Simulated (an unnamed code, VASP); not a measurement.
# Li32S15 (V_S) in two plane-wave programs, part 2 of 2

Aim: how closely do two programs agree when they are given the same cell, functional and k mesh? The cell is taken from a series of runs on this material, whose earlier steps may have relaxed, scaled, displaced or heated it; both programs get it as it stands.

VASP 6.6.1 and the unnamed code.

So far: Set-up; VASP: single point, PBE0 form with 25.4 % exact exchange.

In doubt: a hybrid run on one k-point, which bears on gaps, levels and energies.

**3. The unnamed code: single point, PBE0 form with 25.4 % exact exchange**

Level of this step: the unnamed code beside VASP: Kohn-Sham DFT, plane waves, PBE0 form with 25.4 % exact exchange (unnamed code).

The unnamed code runs on its default PAW (the set named soft_2) files.

The same cell, functional and mesh now go to the unnamed code.

input.yaml reads:

```yaml
crystal:
  checkpoint: "../q0.relax.run"
  host: checkpoint
basis:
  ecutwfc: 420
  xc_grid: 2
hamiltonian:
  xc: { preset: pbe0, exx: 0.254 }
kpoints:
  mp_grid: { grid: [1, 1, 1] }
scf:
  occupations: { method: fixed }
  max_iter: 100
output:
  forces: true
  charged_corrections:
    epsilon: 3.94
    static_epsilon: 7.77
    defect_position: [0.5, 0.25, 0.25]
  eigenvalues: true
  eigenstates: { localisation: true }
  populations: true
checkpoint:
  read: "../q0.relax.run"
  write: "../q0.hyb.run"
  compress: false
  write_wavefunctions: false
  write_every: 100000
```

The run is started by

```
dft run input.yaml --threads 4 --pin off --max-ram 9420MiB --backend cpu --events-out ev --progress --plain --runs-dir out
```

Numbers of over 12 decimals in the logs are rounded to 6 here.

The program printed:

```text
Warning: checkpoint.read: hamiltonian.xc differs: saved pbe, current {"exchange":"pbe","correlation":"pbe","exx":{"coeff":0.254,"omega":null}}; the SCF iterates under this deck's functional from the saved state
crystal.checkpoint: the structure is that of <dir>, a `relax` run, at its step 4: its result, under pbe at a charge of 0 e; 47 atoms read, 0 with a starting moment; this deck's functional is {"exchange":"pbe","correlation":"pbe","exx":{"coeff":0.254,"omega":null}}; crystal.structure_sha256 for this input is
Engine: dft, aarch64-unknown-linux-gnu
Pseudopotentials: kind: paw
Pseudopotential: Li, paw, valence charge 3, recommended cutoff 420 eV (normal), Li.paw
Pseudopotential: S, paw, valence charge 6, recommended cutoff 420 eV (normal), S.paw
Functional definition: unnamed
  parameter a_1 = 0.254
  exchange = (1 - a_1)*pbe_x + a_1*exact_x
  correlation = pbe_c
davidson cushion auto → on  (no smearing: the cushion is to keep the highest requested band from converging to the state above it; pin scf.eigensolver.cushion to override)
Crystal: 47 atoms, lattice volume = 742.870 Å³
Basis set: ecut = 420 eV, 14579 PW (Γ), exchange–correlation on 144×144×144 points (8 copies of the dense FFT grid, shifted against one another)
Bands: 140, of which v1, the nominal top of the filled ones, is band 93 counted from 1 (92 counted from 0)
Symmetry: 1 space group operations
Space group: P1 (ITA 1), of the structure as read, at distance tolerance 9.1e-5 Å
k-points: 1
Non-local potential: Li, projectors of the file, l = 0: 3, l = 1: 2, l = 2: 1
Non-local potential: S, projectors of the file, l = 0: 2, l = 1: 2, l = 2: 2
PAW form: soft (Blöchl's): semilocal exchange-correlation on the pseudo side does not see the compensation charge
PAW frozen core: S, regenerated for the run's functional, and the local potential with it (the file was generated under x = pbe(κ = 0.804, μ = 0.219515), c = pbe(β = 0.066725))
PAW one-centre angular grid: Li, 110 points (default); XC on 64 Gauss nodes
PAW one-centre angular grid: S, 110 points (default); XC on 64 Gauss nodes
Initial density: read from a saved state, or passed on in memory by an earlier SCF of this step, an earlier step, the calling program or the single point that the run made first
Initial wavefunctions: pseudopotential atomic-orbital guess
Functional: x = pbe(κ = 0.804, μ = 0.219515), c = pbe(β = 0.066725), warm-up for x = 0.746 pbe(κ = 0.804, μ = 0.219515) + 0.254 exact, c = pbe(β = 0.066725)
iter 1 solved again at ethr=9.86e-7 eV; its pass at ethr=1.00e-1 eV (dr2=1.83e-3 eV) is discarded
SCF iter   1: F=—  HF=-20141.072461 eV  |F-HF|=—  |Δ(HF+E_count)|=         —  Δρ=4.45e-4  dr2=2.09e-3  ethr=9.86e-7  ⟨swp⟩=15.0  Hψ=1622  notcnv=0  reapply=1
preconditioner: auto → none  [insulator: Δε(μ)=1.635 eV  Ē_g=10.212 eV  n_scr=134 (ndim 8)  ℏωp=15.0 eV  f_vac=0.000]
iter 2 solved again at ethr=3.98e-8 eV; its pass at ethr=9.86e-7 eV (dr2=7.40e-5 eV) is discarded
SCF iter   2: F=-20141.071670 eV  HF=-20141.071718 eV  |F-HF|=4.73e-5  |Δ(HF+E_count)|=   7.43e-4  Δρ=7.45e-5  dr2=7.32e-5  ethr=3.98e-8  ⟨swp⟩=3.0  Hψ=726  notcnv=0
SCF 1 stopped early in 2 iterations: F = -20141.071670 eV  dr2 = 7.32e-5
  greatest PAW one-centre occupation: 1.000 electrons in one spin orbital (limit 2), on the Li atom at site 24 (counted from 0), in its partial waves of l = 0
Initial density: handed on by an earlier stage of this run
Initial wavefunctions: those handed on with the density
Functional: x = 0.746 pbe(κ = 0.804, μ = 0.219515) + 0.254 exact, c = pbe(β = 0.066725)
Exchange kernel: α = 0.2540, full range, Wigner–Seitz truncation, v(0) = 2844.0568 eV·Å³, q-mesh 1×1×1, nearest image of the exchange supercell L = 9.88 Å, pair-density grid 36×36×36, without the augmentation charges, whose exchange is taken in its separable form (sized by the pseudopotential files, 54×54×54 at the most)
Frozen-core exchange: fock
SCF iter   1: F=—  HF=-20158.505321 eV  |F-HF|=—  |Δ(HF+E_count)|=         —  Δρ=2.41e-3  dr2=2.66e-2  ethr=3.93e-7  ⟨swp⟩=9.0  Hψ=825  notcnv=0
preconditioner: auto → none  [insulator: Δε(μ)=2.793 eV  Ē_g=12.530 eV  n_scr=134 (ndim 8)  ℏωp=15.0 eV  f_vac=0.000]
SCF iter   2: F=—  HF=-20158.495213 eV  |F-HF|=—  |Δ(HF+E_count)|=   1.01e-2  Δρ=1.12e-3  dr2=7.70e-3  ethr=3.93e-7  ⟨swp⟩=4.0  Hψ=480  notcnv=0
SCF iter   3: F=—  HF=-20158.492854 eV  |F-HF|=—  |Δ(HF+E_count)|=   2.36e-3  Δρ=5.12e-5  dr2=4.83e-3  ethr=3.93e-7  ⟨swp⟩=3.0  Hψ=448  notcnv=0
SCF iter   4: F=—  HF=-20158.532283 eV  |F-HF|=—  |Δ(HF+E_count)|=   3.94e-2  Δρ=2.88e-4  dr2=1.01e-3  ethr=3.77e-8  ⟨swp⟩=5.0  Hψ=619  notcnv=0
SCF iter   5: F=—  HF=-20158.532026 eV  |F-HF|=—  |Δ(HF+E_count)|=   2.56e-4  Δρ=7.26e-5  dr2=1.95e-4  ethr=3.77e-8  ⟨swp⟩=4.0  Hψ=502  notcnv=0
SCF iter   6: F=—  HF=-20158.532894 eV  |F-HF|=—  |Δ(HF+E_count)|=   8.67e-4  Δρ=5.77e-5  dr2=6.48e-5  ethr=2.29e-8  ⟨swp⟩=5.0  Hψ=490  notcnv=0
SCF iter   7: F=-20158.532883 eV  HF=-20158.532881 eV  |F-HF|=2.36e-6  |Δ(HF+E_count)|=   1.30e-5  Δρ=1.14e-5  dr2=1.17e-5  ethr=2.29e-8  ⟨swp⟩=3.0  Hψ=378  notcnv=0
SCF 2 stopped early in 7 iterations: F = -20158.532883 eV  dr2 = 1.17e-5
  Residual-converged pass: ⟨swp⟩=3.0  Hψ=354  notcnv=0  max |occ|·‖R‖ = 4.4e-6 eV (tolerance 6.7e-6 eV)  dr2=1.16e-5  dr2_onsite=4.05e-8  max |Δocc| = 0.0e0
  greatest PAW one-centre occupation: 0.999 electrons in one spin orbital (limit 2), on the Li atom at site 14 (counted from 0), in its partial waves of l = 0
hybrid outer 1: dexx = +4.362e-2 eV, tail = 3.52e-5 eV
Exchange kernel: α = 0.2540, full range, Wigner–Seitz truncation, v(0) = 2844.0568 eV·Å³, q-mesh 1×1×1, nearest image of the exchange supercell L = 9.88 Å, pair-density grid 36×36×36, without the augmentation charges, whose exchange is taken in its separable form (sized by the pseudopotential files, 54×54×54 at the most)
Frozen-core exchange: fock
SCF iter   1: F=—  HF=-20158.533303 eV  |F-HF|=—  |Δ(HF+E_count)|=         —  Δρ=1.84e-5  dr2=7.54e-6  ethr=9.47e-8  ⟨swp⟩=4.0  Hψ=322  notcnv=0
preconditioner: auto → none  [insulator: Δε(μ)=2.811 eV  Ē_g=12.536 eV  n_scr=134 (ndim 8)  ℏωp=15.0 eV  f_vac=0.001]
SCF iter   2: F=—  HF=-20158.533302 eV  |F-HF|=—  |Δ(HF+E_count)|=   1.59e-6  Δρ=4.55e-6  dr2=8.18e-7  ethr=3.23e-9  ⟨swp⟩=4.0  Hψ=410  notcnv=0
SCF iter   3: F=—  HF=-20158.533305 eV  |F-HF|=—  |Δ(HF+E_count)|=   2.79e-6  Δρ=4.28e-6  dr2=3.95e-7  ethr=3.49e-11  ⟨swp⟩=7.0  Hψ=509  notcnv=0
SCF iter   4: F=—  HF=-20158.533305 eV  |F-HF|=—  |Δ(HF+E_count)|=   1.17e-7  Δρ=1.35e-6  dr2=4.36e-8  ethr=3.49e-11  ⟨swp⟩=7.0  Hψ=468  notcnv=0
SCF iter   5: F=-20158.533305 eV  HF=-20158.533305 eV  |F-HF|=3.66e-9  |Δ(HF+E_count)|=   1.84e-9  Δρ=6.24e-7  dr2=6.38e-9  ethr=2.11e-11  ⟨swp⟩=8.0  Hψ=448  notcnv=0
SCF 3 converged in 5 iterations: F = -20158.533305 eV  dr2 = 6.38e-9
  Residual-converged pass: ⟨swp⟩=2.0  Hψ=261  notcnv=0  max |occ|·‖R‖ = 1.8e-6 eV (tolerance 2.2e-6 eV)  dr2=6.42e-9  dr2_onsite=1.78e-10  max |Δocc| = 0.0e0
hybrid outer 2: dexx = +4.016e-6 eV, tail = 1.45e-8 eV, Δε = 7.91e-4 eV (about 1.89e-5 eV left of the loop's levels), ΔF = 2.22e-3 eV/Å (tail 1.81e-4)
the search or the solves at the SCF's close seem to have found levels that the self-consistency loop had missed (the run counts 1). By its estimate they hold under 1e-12 electrons; where the run keeps them, the occupations were computed again with them
hybrid SCF converged: 2 outer / 12 inner (+2 warm-up), last move |dexx| = 4.02e-6 eV, tail = 1.45e-8 eV
Stability not checked: this state was not tested for a lower state beside it, because the functional holds exact exchange (a hybrid, or Hartree-Fock), whose exchange loop this test does not read (fock_operator; see scf.lower_state_search)
Free energy (F): -20158.533305 eV
Frozen-core exchange: fock
Harris-Foulkes:  -20158.533305 eV  (|F-HF|=3.66e-9)
Internal energy: -20158.533305 eV  (E = F + TS)
E sigma→0 (E₀):  -20158.533305 eV
Fermi energy:    3.291190 eV
--- Per-component energies (eV) ---
  E_band       = -3333.425485
  E_kinetic    = 2331.807143
  E_local      = -6069.681286  (includes V_loc(G=0)·N_el)
  E_nonlocal   = -640.512854
  E_hartree    = 1882.640709
  E_xc         = -1398.739858
  E_vxc        = -1375.536731  (∫ρ·V_xc dr)
  E_exx        = -624.370453  (= α·E_x^exact, valence–valence)
  E_paw        = -9495.253918  (= ΣΔE_a)
  E_vpaw       = -96.044750  (= ΣTr[D̂ρ^β])
  E_aug_tail   = 0.000760  (compensation charges beyond the density's cutoff)
  E_ewald      = -6143.090406
  E_core_change = -1.333141  (= ΣΔE_core)
  E_smearing   = -0.000000  (= −TS)
  E_closure    = -0.000001  (closes the sum)
  Σ components = -20158.533305   (vs F -20158.533305, Δ=0.00e0)
--- Forces (eV/Å), atoms counted from 1 ---
  atom   1  Li    -0.00350062     0.00302491    -0.00029528
  atom   2  Li    -0.00325219    -0.00346703    -0.00233360
  atom   3  Li    -0.00343281     0.00111804    -0.00189374
  atom   4  Li    -0.00065536     0.00276434     0.00121594
  atom   5  Li     0.00520962     0.00390599     0.00567096
  atom   6  Li     0.00195429    -0.00280864    -0.00038711
  atom   7  Li     0.00083609     0.00037841     0.00258384
  atom   8  Li    -0.00048678    -0.00229102    -0.00052046
  atom   9  Li    -0.00150217     0.00116168    -0.00179835
  atom  10  Li    -0.00551291    -0.00697255     0.00216772
  atom  11  Li    -0.00325140     0.00610232    -0.00383598
  atom  12  Li    -0.00131161     0.00205594    -0.00290634
  atom  13  Li     0.00065788    -0.00107373     0.00238624
  atom  14  Li     0.00380437    -0.00485848    -0.00336080
  atom  15  Li     0.00039564     0.00154813     0.00316460
  atom  16  Li     0.00041082    -0.00276689    -0.00244678
  atom  17  Li     0.00083912    -0.00303854     0.00048693
  atom  18  Li    -0.00112031     0.00097972     0.00121696
  atom  19  Li    -0.00115191    -0.00260100     0.00412763
  atom  20  Li    -0.00178979     0.00060342    -0.00157849
  atom  21  Li    -0.00135705     0.00239622    -0.00398814
  atom  22  Li    -0.00538482     0.00411694     0.00651435
  atom  23  Li    -0.00231645    -0.00258481    -0.00389390
  atom  24  Li    -0.00131682     0.00329977    -0.00028203
[...]
atom  40  S     -0.01602156    -0.00032428    -0.01663016
  atom  41  S     -0.00045876     0.01743169    -0.01781837
  atom  42  S      0.00111639    -0.01840543     0.01548138
  atom  43  S      0.00044283     0.00150747     0.00176080
  atom  44  S     -0.01534560     0.01688240     0.00026811
  atom  45  S     -0.01711576     0.00010669     0.01886420
  atom  46  S      0.01773373     0.01829057    -0.00056182
  atom  47  S      0.01886048     0.00167038     0.01857283
  max |Σ_I F_I| component: 5.76e-5 eV/Å
--- Band table (eV) ---
  k-point 0: bands = [... 89 lower, 0.8250, 0.8252, 0.8253, 3.2912, 6.1011, 6.1012, 6.2300, 7.4380, ... 43 higher]
--- Löwdin populations: 47 sites ---
  site symbol       q [e]
     0     Li      2.3561
     1     Li      2.3561
     2     Li      2.3561
     3     Li      2.3561
     4     Li      2.4272
     5     Li      2.3561
     6     Li      2.3561
     7     Li      2.3561
     8     Li      2.3561
     9     Li      2.4271
    10     Li      2.4273
    11     Li      2.3561
    12     Li      2.3561
    13     Li      2.4277
    14     Li      2.3561
    15     Li      2.3561
    16     Li      2.3561
    17     Li      2.3561
    18     Li      2.3561
    19     Li      2.3561
    20     Li      2.3561
    21     Li      2.4264
    22     Li      2.3561
    23     Li      2.3561
[...]
39      S      7.1668
    40      S      7.1668
    41      S      7.1668
    42      S      7.1588
    43      S      7.1668
    44      S      7.1668
    45      S      7.1668
    46      S      7.1668
  spilling = 0.013778 (of n_electrons = 186.000000)
```

Elapsed: 35 s, on 4 threads of Arm Neoverse V1, shared host; peak memory 1.3 GiB.

**4. Comparison**

Known differences besides the potentials themselves: exact exchange at q = 0 is treated differently, which shows on coarse meshes; VASP keeps PBE cores, the unnamed code makes them for the functional; fixed occupations in the unnamed code, narrow Gaussian smearing in VASP; the cutoff is 420 eV in the unnamed code and 650 eV in VASP (PREC = Accurate, projectors in real space); VASP takes a coarser grid for exact exchange (PRECFOCK = Fast). Total energies have different zeros and are not compared.

Compared:

```
              quantity  unnamed  VASP  difference
gap on the k mesh (eV)   2.810  2.945      -0.135
```

The largest component of a force difference here is 8 meV/Å. A gap on the mesh is an upper bound, since the band edges may lie between its points.

**5. Outcome**

```yaml
difference_in_gap_on_the_k_mesh_single_point_pbe0_form_with_25p4_exact_exchange: -0.13 eV
```

The difference in gap on the k mesh is -0.13 eV (single point, PBE0 form with 25.4 % exact exchange), beyond the 0.08 eV picked in this series as the mark of a large difference. What causes the difference of the single point, PBE0 form with 25.4 % exact exchange pair stays open here. Such differences can come from data sets, numerical settings and the points named under the comparisons, not from the functional's error against experiment.

[Lines on the potential files, build, host, timing and source positions are cut from VASP's logs without a mark.]

[Logs are printed without paths, hosts, clocks, repeated set-up lines and the standing remarks that a program may print on its own settings, such as how far it seeks lower states.]

[Hosts, paths, dates, database ids (printed as entryN), source tags and the programs' standing remarks are cut or masked in the printed files.]

[VASP runs that did not converge can be left out without a line of their own.]
